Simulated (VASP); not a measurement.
YSi2: single point with PBEsol

YSi2:

```
Y Si
1.0
     3.83000    0.00000    0.00000
    -1.91500    3.31688    0.00000
     0.00000    0.00000    4.05720
Y Si
1 2
Direct
  0.00000 0.00000 0.00000
  0.33333 0.66667 0.50000
  0.66667 0.33333 0.50000
```

This cell differs from its parent crystal: zz strain of -2 %.

```
Program             : VASP 6.6.1
Task                : single point
Functional          : PBEsol
Potentials or basis : VASP PAW PBE potentials, release 64 (Y_sv, Si)
Cutoff              : 520 eV
k mesh              : 12 × 12 × 10
Occupations         : fermi-dirac, width 0.05 eV
Spin                : no spin polarisation
```

- Pressure: 11.5 GPa
- Band gap on the k mesh: zero (an odd number of electrons rules out a gap without spin polarisation)

Stress tensor (GPa, compression positive):
```
16.70  0.00  0.00
 0.00 16.70  0.00
 0.00  0.00  1.12
```

Levels at points of the mesh, in eV from the Fermi level:
| k point | band 5 | band 6 | band 7 | band 8 | band 9 | band 10 | band 11 | band 12 | band 13 | band 14 |
| --- | --- | --- | --- | --- | --- | --- | --- | --- | --- | --- |
| (0.00, 0.00, 0.00) | -13.00 | -3.45 | -3.45 | -3.01 | -2.05 | 0.07 | 1.19 | 1.19 | 2.59 | 2.59 |
| (0.50, 0.00, 0.00) | -10.17 | -9.27 | -4.16 | -3.30 | -2.79 | 0.47 | 1.28 | 2.42 | 2.89 | 3.71 |
| (0.00, 0.00, 0.50) | -11.92 | -6.61 | -2.65 | -2.65 | -1.05 | -1.05 | 0.58 | 0.58 | 1.21 | 2.46 |
| (0.50, 0.00, 0.50) | -10.56 | -8.24 | -4.86 | -3.67 | -3.33 | -0.28 | 2.94 | 4.24 | 4.41 | 4.46 |

It took 93 s on 1 thread of Intel(R) Xeon(R) 6975P-C (Granite Rapids), on a shared host, peak memory 0.24 GiB.

Caveat: the cell differs from its parent crystal (zz strain of -2 %); the cell stands under pressure; the PAW data sets were made with another functional, which shifts forces and pressure a little.
